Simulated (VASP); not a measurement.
# Cs3InF6 (Fm-3m) in VASP: single point with r2SCAN

Aim: the single point of Cs3InF6 with r2SCAN.

All numbers are computed with VASP 6.6.1; they aren't measurements. Logs are shortened: lines on timing, memory, paths and dates and some standing lists are left out, and cuts for length are marked.

### Step 1. The cell of the first run

It takes space group Fm-3m (No. 225, cubic). Conventional cell: a = 9.718 Å, b = 9.718 Å, c = 9.718 Å, α = 90.00°, β = 90.00°, γ = 90.00°. Cs (site symmetry -43m) has 12 F at 3.45 Å and 4 Cs at 4.21 Å and 4 In at 4.21 Å within 4.5 Å. Within 3.7 Å of Cs (site symmetry m-3m) lie 6 F at 2.78 Å. In (site symmetry m-3m) has 6 F at 2.08 Å within 2.8 Å. Within 2.8 Å of F (site symmetry 4mm) lie 1 In at 2.08 Å and 1 Cs at 2.78 Å.

### Step 2. Single point, r2SCAN

File POSCAR:

```
Cs3InF6
1.0
    0.0000000000      4.8588250000      4.8588250000
    4.8588250000      0.0000000000      4.8588250000
    4.8588250000      4.8588250000      0.0000000000
Cs In F
3 1 6
Direct
    0.7500000000      0.7500000000      0.7500000000
    0.2500000000      0.2500000000      0.2500000000
    0.5000000000      0.5000000000      0.5000000000
    0.0000000000      0.0000000000      0.0000000000
    0.7859130000      0.2140870000      0.2140870000
    0.2140870000      0.2140870000      0.7859130000
    0.2140870000      0.7859130000      0.7859130000
    0.2140870000      0.7859130000      0.2140870000
    0.7859130000      0.2140870000      0.7859130000
    0.7859130000      0.7859130000      0.2140870000
```

File INCAR.step1:

```
PREC = Accurate ; ENCUT = 660
ISMEAR = 0 ; SIGMA = 0.01
LREAL = False ; LASPH = True
NELM = 120 ; NBANDS = 52
GGA = PE ; ALGO = Normal
EDIFF = 1E-5 ; LWAVE = True
LCHARG = False ; GGA_COMPAT = False
```

File INCAR.step2:

```
PREC = Accurate ; ENCUT = 660
EDIFF = 1E-6 ; ISMEAR = 0
SIGMA = 0.01 ; LREAL = False
LASPH = True ; NELM = 120
ALGO = Normal ; ISIF = 2
LWAVE = False ; LCHARG = False
METAGGA = R2SCAN ; LMIXTAU = True
NBANDS = 52 ; ISTART = 1
GGA_COMPAT = False
```

File KPOINTS:

```
regular mesh
0
Gamma
  2 2 2
```

Potentials or basis: VASP PAW PBE potentials, release 64 (Cs_sv, In_d, F).

Launch:

```
cat potpaw_PBE.64/Cs_sv/POTCAR potpaw_PBE.64/In_d/POTCAR potpaw_PBE.64/F/POTCAR > POTCAR
cp INCAR.step1 INCAR
mpirun -np 1 vasp_std > vasp.out
cp INCAR.step2 INCAR
mpirun -np 1 vasp_std > vasp.out
```

OUTCAR:

```text
PREC = Accurate
   ENCUT = 660
   EDIFF = 1E-6
   ISMEAR = 0
   LREAL = False
   LASPH = True
   NELM = 120
   ISIF = 2
   METAGGA = R2SCAN
   ISTART = 1

 ion  position               nearest neighbor table
   1  0.750  0.750  0.750-
   2  0.250  0.250  0.250-
   3  0.500  0.500  0.500-
   4  0.000  0.000  0.000-   5 2.08   6 2.08   7 2.08   8 2.08   9 2.08  10 2.08
   5  0.786  0.214  0.214-   4 2.08
   6  0.214  0.214  0.786-   4 2.08
   7  0.214  0.786  0.786-   4 2.08
   8  0.214  0.786  0.214-   4 2.08
   9  0.786  0.214  0.786-   4 2.08
  10  0.786  0.786  0.214-   4 2.08

  LATTYP: Found a face centered cubic cell.
 ALAT       =     9.7176500000

  Lattice vectors:

 A1 = (   0.0000000000,   4.8588250000,   4.8588250000)
 A2 = (   4.8588250000,   0.0000000000,   4.8588250000)
 A3 = (   4.8588250000,   4.8588250000,   0.0000000000)

Analysis of symmetry for initial positions (statically):
=====================================================================
 Subroutine PRICEL returns:
 Original cell was already a primitive cell.

 Routine SETGRP: Setting up the symmetry group for a
 face centered cubic supercell.

 Subroutine GETGRP returns: Found 48 space group operations
 (whereof 48 operations were pure point group operations)
 out of a pool of 48 trial point group operations.

The static configuration has the point symmetry O_h .

Analysis of symmetry for dynamics (positions and initial velocities):
=====================================================================
 Subroutine PRICEL returns:
 Original cell was already a primitive cell.

 Routine SETGRP: Setting up the symmetry group for a
 face centered cubic supercell.

 Subroutine GETGRP returns: Found 48 space group operations
 (whereof 48 operations were pure point group operations)
 out of a pool of 48 trial point group operations.

The dynamic configuration has the point symmetry O_h .

 Subroutine INISYM returns: Found 48 space group operations
 (whereof 48 operations are pure point group operations),
 and found     1 'primitive' translations

----------------------------------------------------------------------------------------

                                     Primitive cell

  volume of cell :     229.4160

  direct lattice vectors                    reciprocal lattice vectors
     0.000000000  4.858825000  4.858825000    -0.102905538  0.102905538  0.102905538
     4.858825000  0.000000000  4.858825000     0.102905538 -0.102905538  0.102905538
     4.858825000  4.858825000  0.000000000     0.102905538  0.102905538 -0.102905538

  length of vectors
     6.871416212  6.871416212  6.871416212     0.178237620  0.178237620  0.178237620

  position of ions in fractional coordinates (direct lattice)
     0.750000000  0.750000000  0.750000000
     0.250000000  0.250000000  0.250000000
     0.500000000  0.500000000  0.500000000
     0.000000000  0.000000000  0.000000000
     0.785913000  0.214087000  0.214087000
     0.214087000  0.214087000  0.785913000
     0.214087000  0.785913000  0.785913000
     0.214087000  0.785913000  0.214087000
     0.785913000  0.214087000  0.785913000
     0.785913000  0.785913000  0.214087000

  ion indices of the primitive-cell ions
   primitive index   ion index
                 1           1
                 2           2
                 3           3
                 4           4
                 5           5
                 6           6
                 7           7
                 8           8
                 9           9
                10          10

----------------------------------------------------------------------------------------

 KPOINTS: regular mesh

Automatic generation of k-mesh.
 Grid dimensions read from file:
 generate k-points for:    2    2    2

 Generating k-lattice:

  Cartesian coordinates                     Fractional coordinates (reciprocal lattice)
    -0.051452769  0.051452769  0.051452769     0.500000000  0.000000000  0.000000000
     0.051452769 -0.051452769  0.051452769     0.000000000  0.500000000  0.000000000
     0.051452769  0.051452769 -0.051452769     0.000000000  0.000000000  0.500000000

  Length of vectors
     0.089118810  0.089118810  0.089118810

  Shift w.r.t. Gamma in fractional coordinates (k-lattice)
     0.000000000  0.000000000  0.000000000

 Subroutine IBZKPT returns following result:
 ===========================================

 Found      3 irreducible k-points:

 Following reciprocal coordinates:
            Coordinates               Weight
  0.000000  0.000000  0.000000      1.000000
  0.500000  0.000000  0.000000      4.000000
  0.500000  0.500000  0.000000      3.000000
   k-points           NKPTS =      3   k-points in BZ     NKDIM =      3   number of bands    NBANDS=     52
   number of dos      NEDOS =    301   number of ions     NIONS =     10
   total plane-waves  NPLWV = 216000
   dimension x,y,z NGX =    60 NGY =   60 NGZ =   60
   dimension x,y,z NGXF=   120 NGYF=  120 NGZF=  120
   ions per type =               3   1   6
   NGX,Y,Z   is equivalent  to a cutoff of  14.52, 14.52, 14.52 a.u.
   NGXF,Y,Z  is equivalent  to a cutoff of  29.03, 29.03, 29.03 a.u.
 SYSTEM =  unknown system
   PREC   = accura    normal or accurate (medium, high low for compatibility)
   ISTART =      1    job   : 0-new  1-cont  2-samecut
   ICHARG =      0    charge: 1-file 2-atom 10-const
   ISPIN  =      1    spin polarized calculation?
   LNONCOLLINEAR =      F non collinear calculations
   LSORBIT =      F    spin-orbit coupling
   LASPH  =      T    aspherical Exc in radial PAW
   ENCUT  =  660.0 eV  48.51 Ry    6.96 a.u.  14.39 14.39 14.39*2*pi/ulx,y,z
   NELM   =    120;   NELMIN=  2; NELMDL=  0     # of ELM steps
   EDIFF  = 0.1E-05   stopping-criterion for ELM
   LREAL  =      F    real-space projection
   EDIFFG = 0.1E-04   stopping-criterion for IOM
   NSW    =      0    number of steps for IOM
   IBRION =     -1    ionic relax: 0-MD 1-quasi-New 2-CG
   NFREE  =      0    steps in history (QN), initial steepest desc. (CG)
   ISIF   =      2    stress and relaxation
   ISYM   =      2    0-nonsym 1-usesym 2-fastsym
   POTIM  = 0.5000    time-step for ionic-motion
   TEBEG  =    0.0;   TEEND  =   0.0 temperature during run
   PSTRESS=    0.0 pullay stress
   NELECT =      82.0000    total number of electrons
   NUPDOWN=      -1.0000    fix difference up-down
   EMIN   =  10.00;   EMAX   =-10.00  energy-range for DOS
   EFERMI =   0.00;   METHOD = LEGACY
   ISMEAR =     0;   SIGMA  =   0.01  broadening in eV -4-tet -1-fermi 0-gaus
   EFERMI_NEDOS =   21; number of points for ismear=-14 and -15
   IALGO  =     38    algorithm
   IMIX   =      4    mixing-type and parameters
     AMIX     =   0.40;   BMIX     =  1.00
     AMIX_MAG =   1.60;   BMIX_MAG =  1.00
  volume/ion in A,a.u.               =      22.94       154.82
  Fermi-wavevector in a.u.,A,eV,Ry     =   1.161818  2.195518 18.365438  1.349822
  Thomas-Fermi vector in A             =   2.298386
   LORBIT       =      0    0 simple, 1 ext, 2 COOP (PROOUT), +10 PAW based schemes
   METAGGA = R2SCAN    functional components
   LHFCALC =     F    Hartree Fock is set to
   AEXX    =    0.0000 exact exchange contribution
   IVDW    =     0    specifies the selected vdW correction
   LEPSILON=     F    determine dielectric tensor
   LRPA    =     F    only Hartree local field effects (RPA)
 non-spin polarized calculation
 Gauss-broadening in eV      SIGMA  =   0.01
  energy-cutoff  :      660.00
  volume of cell :      229.42
 maximum number of plane-waves:      8904
 NGX is ok and might be reduce to    60
   NGX = 29   NGY = 29   NGZ = 29

 number of electron      81.9999985 magnetization

 Free energy of the ion-electron system (eV)
  ---------------------------------------------------
  ext. energy  EPLUGINS =         0.00000000
  ---------------------------------------------------
  free energy    TOTEN  =      -145.74994179 eV

  energy without entropy =     -145.74994179  energy(sigma->0) =     -145.74994179

 E-fermi :  -1.8177     XC(G=0):  -8.8489

 val. band max:       -1.9187002577   @ k =   0.5000   0.0000   0.0000
 cond. band min:       4.1029977842   @ k =   0.0000   0.0000   0.0000
 fundamental gap:      6.0216980419
 Fermi energy:        -1.8176782454

 k-point     1 :       0.0000    0.0000    0.0000
  band No.  band energies     occupation
      1     -23.0595      2.00000
      2     -22.7705      2.00000
      3     -22.7705      2.00000
      4     -22.7283      2.00000
      5     -22.7283      2.00000
      6     -22.7283      2.00000
[... 44 lines left out ...]
     51       7.6740      0.00000
     52       9.5575      0.00000

 k-point     2 :       0.5000    0.0000    0.0000
  band No.  band energies     occupation
      1     -23.0018      2.00000
      2     -22.7874      2.00000
      3     -22.7783      2.00000
      4     -22.7783      2.00000
      5     -22.7206      2.00000
      6     -22.7206      2.00000
[... 44 lines left out ...]
     51       8.0869      0.00000
     52       8.2163      0.00000

 k-point     3 :       0.5000    0.5000    0.0000
  band No.  band energies     occupation
      1     -22.9977      2.00000
      2     -22.8202      2.00000
      3     -22.7698      2.00000
      4     -22.7363      2.00000
      5     -22.7296      2.00000
      6     -22.7296      2.00000
[... 44 lines left out ...]
     51       8.6503      0.00000
     52       9.2068      0.00000

------------------------ aborting loop because EDIFF is reached ----------------------------------------

  FORCE on cell =-STRESS in cart. coord.  units (eV):
  Direction    XX          YY          ZZ          XY          YZ          ZX
  --------------------------------------------------------------------------------------
  -------------------------------------------------------------------------------------
  Total        0.1381997      0.1381997      0.1381997      0.0000000      0.0000000     -0.0000000
  in kB        0.9651479      0.9651479      0.9651479      0.0000000      0.0000000     -0.0000000
  external PRESSURE =       0.9651479 kB  Pullay stress =       0.0000000 kB

 VOLUME and BASIS-vectors are now :
 -----------------------------------------------------------------------------
  energy-cutoff  :      660.00
  volume of cell :      229.42
      direct lattice vectors                 reciprocal lattice vectors
     0.000000000  4.858825000  4.858825000    -0.102905538  0.102905538  0.102905538
     4.858825000  0.000000000  4.858825000     0.102905538 -0.102905538  0.102905538
     4.858825000  4.858825000  0.000000000     0.102905538  0.102905538 -0.102905538

 POSITION                                       TOTAL-FORCE (eV/Angst)
 -----------------------------------------------------------------------------------
      7.28824      7.28824      7.28824        -0.000000     -0.000000      0.000000
      2.42941      2.42941      2.42941        -0.000000      0.000000     -0.000000
      4.85883      4.85883      4.85883        -0.000000      0.000000      0.000000
      0.00000      0.00000      0.00000        -0.000000      0.000000     -0.000000
      2.08042      4.85883      4.85883         0.009743      0.000000      0.000000
      4.85883      4.85883      2.08042        -0.000000      0.000000      0.009743
      7.63723      4.85883      4.85883        -0.009743      0.000000      0.000000
      4.85883      2.08042      4.85883        -0.000000      0.009743      0.000000
      4.85883      7.63723      4.85883        -0.000000     -0.009743      0.000000
      4.85883      4.85883      7.63723        -0.000000      0.000000     -0.009743
 -----------------------------------------------------------------------------------
    total drift:                               -0.000000     -0.000000      0.000000

  FREE ENERGIE OF THE ION-ELECTRON SYSTEM (eV)
  ---------------------------------------------------
  free  energy   TOTEN  =      -145.7499417932 eV

  energy  without entropy=     -145.7499417932  energy(sigma->0) =     -145.74994179
```

Wall time 7.4 min (1 thread of Intel Xeon 8481C, shared host); peak memory 0.56 GiB.

What came out:

| Property | Result |
| --- | --- |
| Free energy | -145.7499 eV |
| Pressure | 0.1 GPa |
| Largest force | 0.010 eV/Å |
| Band gap on the k mesh | 6.02 eV (least direct gap 6.50 eV) |

Forces in eV/Å, atoms in the order of the input:
```
Cs   0.000  0.000  0.000
Cs   0.000  0.000  0.000
Cs   0.000  0.000  0.000
In   0.000  0.000  0.000
F    0.010  0.000  0.000
F    0.000  0.000  0.010
F   -0.010  0.000  0.000
F    0.000  0.010  0.000
F    0.000 -0.010  0.000
F    0.000  0.000 -0.010
```

Caveat: the k points lie up to 0.56 Å⁻¹ apart; the PAW data sets were made with another functional, which shifts forces and pressure a little; spin-orbit coupling is left out, which moves the levels of the heavy elements.
